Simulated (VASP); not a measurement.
# CoPd3 (Pm-3m) in VASP: single point with PBEsol

Aim: the single point of CoPd3 with PBEsol.

Everything below comes from runs of VASP 6.6.1. Logs are shortened: lines on timing, memory, paths and dates and some standing lists are left out, and cuts for length are marked.

**1. The cell of the first run**

Symmetry: Pm-3m, No. 221, cubic system. The conventional cell has a = 3.850 Å, b = 3.850 Å, c = 3.850 Å, α = 90.00°, β = 90.00°, γ = 90.00°. Within 3.6 Å of Co (site symmetry m-3m) lie 12 Pd at 2.72 Å. Within 3.6 Å of Pd (site symmetry 4/mmm) lie 4 Co at 2.72 Å and 8 Pd at 2.72 Å.

**2. Single point, PBEsol, collinear spin, ferromagnetic start**

INCAR reads:

```
SYSTEM = CoPd3
ALGO = Normal
EDIFF = 1E-6
ENCUT = 600
GGA = PS
GGA_COMPAT = .False.
ISIF = 2
ISMEAR = -1
ISPIN = 2
LASPH = .True.
LCHARG = .True.
LELF = .True.
LMAXMIX = 4
LORBIT = 11
LREAL = .False.
LVHAR = .True.
LWAVE = .False.
MAGMOM = 3.2 0 0 0
NBANDS = 32
NELM = 200
PREC = Accurate
SIGMA = 0.05
```

KPOINTS reads:

```
k-points
0
Gamma
  6 6 6
  0 0 0
```

POSCAR reads:

```
CoPd3
1.0
    3.8503750000      0.0000000000      0.0000000000
    0.0000000000      3.8503750000      0.0000000000
    0.0000000000      0.0000000000      3.8503750000
Co Pd
1 3
Direct
    0.0000000000      0.0000000000      0.0000000000
    0.0000000000      0.5000000000      0.5000000000
    0.5000000000      0.0000000000      0.5000000000
    0.5000000000      0.5000000000      0.0000000000
```

Potentials or basis: VASP PAW PBE potentials, release 64 (Co, Pd).

Launch:

```bash
> cat potpaw_PBE.64/Co/POTCAR potpaw_PBE.64/Pd/POTCAR > POTCAR
> mpirun -np 1 vasp_std > vasp.out
```

OUTCAR:

```text
SYSTEM = CoPd3
   EDIFF = 1E-6
   ENCUT = 600
   GGA = PS
   ISIF = 2
   ISMEAR = -1
   ISPIN = 2
   LASPH = .True.
   LORBIT = 11
   LREAL = .False.
   NELM = 200
   PREC = Accurate

 ion  position               nearest neighbor table
   1  0.000  0.000  0.000-   2 2.72   3 2.72   4 2.72   2 2.72   3 2.72   2 2.72   4 2.72   2 2.72
                             3 2.72   4 2.72   3 2.72   4 2.72
   2  0.000  0.500  0.500-   1 2.72   3 2.72   4 2.72   1 2.72   4 2.72   1 2.72   3 2.72   1 2.72
                             3 2.72   4 2.72   4 2.72   3 2.72
   3  0.500  0.000  0.500-   1 2.72   2 2.72   4 2.72   1 2.72   4 2.72   2 2.72   4 2.72   4 2.72
                             1 2.72   2 2.72   1 2.72   2 2.72
   4  0.500  0.500  0.000-   1 2.72   2 2.72   3 2.72   2 2.72   3 2.72   1 2.72   3 2.72   3 2.72
                             1 2.72   2 2.72   2 2.72   1 2.72

  LATTYP: Found a simple cubic cell.
 ALAT       =     3.8503750000

  Lattice vectors:

 A1 = (   3.8503750000,   0.0000000000,   0.0000000000)
 A2 = (   0.0000000000,   3.8503750000,   0.0000000000)
 A3 = (   0.0000000000,   0.0000000000,   3.8503750000)

Analysis of symmetry for initial positions (statically):
=====================================================================
 Subroutine PRICEL returns:
 Original cell was already a primitive cell.

 Routine SETGRP: Setting up the symmetry group for a
 simple cubic supercell.

 Subroutine GETGRP returns: Found 48 space group operations
 (whereof 48 operations were pure point group operations)
 out of a pool of 48 trial point group operations.

The static configuration has the point symmetry O_h .

Analysis of symmetry for dynamics (positions and initial velocities):
=====================================================================
 Subroutine PRICEL returns:
 Original cell was already a primitive cell.

 Routine SETGRP: Setting up the symmetry group for a
 simple cubic supercell.

 Subroutine GETGRP returns: Found 48 space group operations
 (whereof 48 operations were pure point group operations)
 out of a pool of 48 trial point group operations.

The dynamic configuration has the point symmetry O_h .

Analysis of structural, dynamic, and magnetic symmetry:
=====================================================================
 Subroutine PRICEL returns:
 Original cell was already a primitive cell.

 Routine SETGRP: Setting up the symmetry group for a
 simple cubic supercell.

 Subroutine GETGRP returns: Found 48 space group operations
 (whereof 48 operations were pure point group operations)
 out of a pool of 48 trial point group operations.

The overall configuration has the point symmetry O_h .

 Subroutine INISYM returns: Found 48 space group operations
 (whereof 48 operations are pure point group operations),
 and found     1 'primitive' translations

----------------------------------------------------------------------------------------

                                     Primitive cell

  volume of cell :      57.0833

  direct lattice vectors                    reciprocal lattice vectors
     3.850375000  0.000000000  0.000000000     0.259714963  0.000000000  0.000000000
     0.000000000  3.850375000  0.000000000     0.000000000  0.259714963  0.000000000
     0.000000000  0.000000000  3.850375000     0.000000000  0.000000000  0.259714963

  length of vectors
     3.850375000  3.850375000  3.850375000     0.259714963  0.259714963  0.259714963

  position of ions in fractional coordinates (direct lattice)
     0.000000000  0.000000000  0.000000000
     0.000000000  0.500000000  0.500000000
     0.500000000  0.000000000  0.500000000
     0.500000000  0.500000000  0.000000000

  ion indices of the primitive-cell ions
   primitive index   ion index
                 1           1
                 2           2
                 3           3
                 4           4

----------------------------------------------------------------------------------------

 KPOINTS: k-points

Automatic generation of k-mesh.
 Grid dimensions read from file:
 generate k-points for:    6    6    6

 Generating k-lattice:

  Cartesian coordinates                     Fractional coordinates (reciprocal lattice)
     0.043285827  0.000000000  0.000000000     0.166666667  0.000000000  0.000000000
     0.000000000  0.043285827  0.000000000     0.000000000  0.166666667  0.000000000
     0.000000000  0.000000000  0.043285827     0.000000000  0.000000000  0.166666667

  Length of vectors
     0.043285827  0.043285827  0.043285827

  Shift w.r.t. Gamma in fractional coordinates (k-lattice)
     0.000000000  0.000000000  0.000000000

 Subroutine IBZKPT returns following result:
 ===========================================

 Found     20 irreducible k-points:

 Following reciprocal coordinates:
            Coordinates               Weight
  0.000000  0.000000  0.000000      1.000000
  0.166667  0.000000  0.000000      6.000000
  0.333333  0.000000  0.000000      6.000000
  0.500000  0.000000  0.000000      3.000000
  0.166667  0.166667  0.000000     12.000000
  0.333333  0.166667  0.000000     24.000000
[... 12 lines left out ...]
  0.500000  0.500000  0.333333      6.000000
  0.500000  0.500000  0.500000      1.000000
   k-points           NKPTS =     20   k-points in BZ     NKDIM =     20   number of bands    NBANDS=     32
   number of dos      NEDOS =    301   number of ions     NIONS =      4
   total plane-waves  NPLWV =  32768
   dimension x,y,z NGX =    32 NGY =   32 NGZ =   32
   dimension x,y,z NGXF=    64 NGYF=   64 NGZF=   64
   ions per type =               1   3
   NGX,Y,Z   is equivalent  to a cutoff of  13.82, 13.82, 13.82 a.u.
   NGXF,Y,Z  is equivalent  to a cutoff of  27.63, 27.63, 27.63 a.u.
 SYSTEM =  CoPd3
   PREC   = accura    normal or accurate (medium, high low for compatibility)
   ISTART =      0    job   : 0-new  1-cont  2-samecut
   ICHARG =      2    charge: 1-file 2-atom 10-const
   ISPIN  =      2    spin polarized calculation?
   LNONCOLLINEAR =      F non collinear calculations
   LSORBIT =      F    spin-orbit coupling
   LASPH  =      T    aspherical Exc in radial PAW
   ENCUT  =  600.0 eV  44.10 Ry    6.64 a.u.   7.69  7.69  7.69*2*pi/ulx,y,z
   NELM   =    200;   NELMIN=  2; NELMDL= -5     # of ELM steps
   EDIFF  = 0.1E-05   stopping-criterion for ELM
   LREAL  =      F    real-space projection
   EDIFFG = 0.1E-04   stopping-criterion for IOM
   NSW    =      0    number of steps for IOM
   IBRION =     -1    ionic relax: 0-MD 1-quasi-New 2-CG
   NFREE  =      0    steps in history (QN), initial steepest desc. (CG)
   ISIF   =      2    stress and relaxation
   ISYM   =      2    0-nonsym 1-usesym 2-fastsym
   POTIM  = 0.5000    time-step for ionic-motion
   TEBEG  =    0.0;   TEEND  =   0.0 temperature during run
   PSTRESS=    0.0 pullay stress
   NELECT =      39.0000    total number of electrons
   NUPDOWN=      -1.0000    fix difference up-down
   EMIN   =  10.00;   EMAX   =-10.00  energy-range for DOS
   EFERMI =   0.00;   METHOD = LEGACY
   ISMEAR =    -1;   SIGMA  =   0.05  broadening in eV -4-tet -1-fermi 0-gaus
   EFERMI_NEDOS =   21; number of points for ismear=-14 and -15
   IALGO  =     38    algorithm
   IMIX   =      4    mixing-type and parameters
     AMIX     =   0.40;   BMIX     =  1.00
     AMIX_MAG =   1.60;   BMIX_MAG =  1.00
  volume/ion in A,a.u.               =      14.27        96.30
  Fermi-wavevector in a.u.,A,eV,Ry     =   1.441872  2.724743 28.286438  2.078995
  Thomas-Fermi vector in A             =   2.560455
   LORBIT       =     11    0 simple, 1 ext, 2 COOP (PROOUT), +10 PAW based schemes
   GGA     = PS    functional components
   LHFCALC =     F    Hartree Fock is set to
   AEXX    =    0.0000 exact exchange contribution
   IVDW    =     0    specifies the selected vdW correction
   LEPSILON=     F    determine dielectric tensor
   LRPA    =     F    only Hartree local field effects (RPA)
 spin polarized calculation
  energy-cutoff  :      600.00
  volume of cell :       57.08
 maximum number of plane-waves:      1935
 NGX is ok and might be reduce to    32
   NGX = 15   NGY = 15   NGZ = 15

 number of electron      39.0000000 magnetization       2.7231251

 Free energy of the ion-electron system (eV)
  ---------------------------------------------------
  ext. energy  EPLUGINS =         0.00000000
  ---------------------------------------------------
  free energy    TOTEN  =       -25.34245329 eV

  energy without entropy =      -25.28017910  energy(sigma->0) =      -25.31131620

 E-fermi :   9.4964     XC(G=0): -13.2042

 val. band max:        9.4648247655   @ k =   0.5000   0.1667   0.1667
 cond. band min:       9.4970695632   @ k =   0.3333   0.1667   0.0000
 fundamental gap:      0.0322447977
 Fermi energy:         9.4963874003

 spin component 1

 k-point     1 :       0.0000    0.0000    0.0000
  band No.  band energies     occupation
      1       1.8033      1.00000
      2       3.5694      1.00000
      3       4.2228      1.00000
      4       4.2228      1.00000
      5       4.2807      1.00000
      6       4.2807      1.00000
[... 669 lines left out ...]
     30      26.5373      0.00000
     31      26.5373      0.00000
 Fermi energy:         9.4963874003

 spin component 2

 k-point     1 :       0.0000    0.0000    0.0000
  band No.  band energies     occupation
      1       1.8362      1.00000
      2       3.6881      1.00000
      3       4.5317      1.00000
      4       4.5317      1.00000
      5       4.5780      1.00000
      6       4.5780      1.00000
[... 669 lines left out ...]
     30      26.4691      0.00000
     31      26.4691      0.00000
 [bands above 31 left out]

------------------------ aborting loop because EDIFF is reached ----------------------------------------

  FORCE on cell =-STRESS in cart. coord.  units (eV):
  Direction    XX          YY          ZZ          XY          YZ          ZX
  --------------------------------------------------------------------------------------
  -------------------------------------------------------------------------------------
  Total       -2.8057417     -2.8057417     -2.8057417      0.0000000     -0.0000000      0.0000000
  in kB      -78.7497511    -78.7497511    -78.7497511      0.0000000     -0.0000000      0.0000000
  external PRESSURE =     -78.7497511 kB  Pullay stress =       0.0000000 kB

 VOLUME and BASIS-vectors are now :
 -----------------------------------------------------------------------------
  energy-cutoff  :      600.00
  volume of cell :       57.08
      direct lattice vectors                 reciprocal lattice vectors
     3.850375000  0.000000000  0.000000000     0.259714963  0.000000000  0.000000000
     0.000000000  3.850375000  0.000000000     0.000000000  0.259714963  0.000000000
     0.000000000  0.000000000  3.850375000     0.000000000  0.000000000  0.259714963

 POSITION                                       TOTAL-FORCE (eV/Angst)
 -----------------------------------------------------------------------------------
      0.00000      0.00000      0.00000         0.000000      0.000000      0.000000
      0.00000      1.92519      1.92519         0.000000      0.000000      0.000000
      1.92519      0.00000      1.92519         0.000000      0.000000      0.000000
      1.92519      1.92519      0.00000         0.000000      0.000000      0.000000
 -----------------------------------------------------------------------------------
    total drift:                                0.000000     -0.000000     -0.000000

  FREE ENERGIE OF THE ION-ELECTRON SYSTEM (eV)
  ---------------------------------------------------
  free  energy   TOTEN  =       -25.3424532899 eV

  energy  without entropy=      -25.2801791041  energy(sigma->0) =      -25.31131620

 total charge

# of ion       s       p       d       tot
------------------------------------------
    1        0.399   0.354   7.144   7.897
    2        0.497   0.505   8.471   9.474
    3        0.497   0.505   8.471   9.474
    4        0.497   0.505   8.471   9.474
--------------------------------------------------
tot          1.891   1.870  32.558  36.319

 magnetization (x)

# of ion       s       p       d       tot
------------------------------------------
    1        0.000   0.002   1.964   1.966
    2       -0.013  -0.033   0.304   0.257
    3       -0.013  -0.033   0.304   0.257
    4       -0.013  -0.033   0.304   0.257
--------------------------------------------------
tot         -0.039  -0.098   2.876   2.738
```

Run time: 2.7 min. Hardware: 1 thread of AMD EPYC 7R13, shared host; peak memory 0.21 GiB.

Results:

```
Free energy                                           : -25.3425 eV
Pressure                                              : -7.9 GPa
Net moment                                            : 2.72 μB per cell
Site moments                                          : Co +1.97; Pd +0.26 μB
Valence electrons inside the program's atomic spheres : Co 7.90; Pd 9.47
```

Caveat: the cell stands under tension; the PAW data sets were made with another functional, which shifts forces and pressure a little.
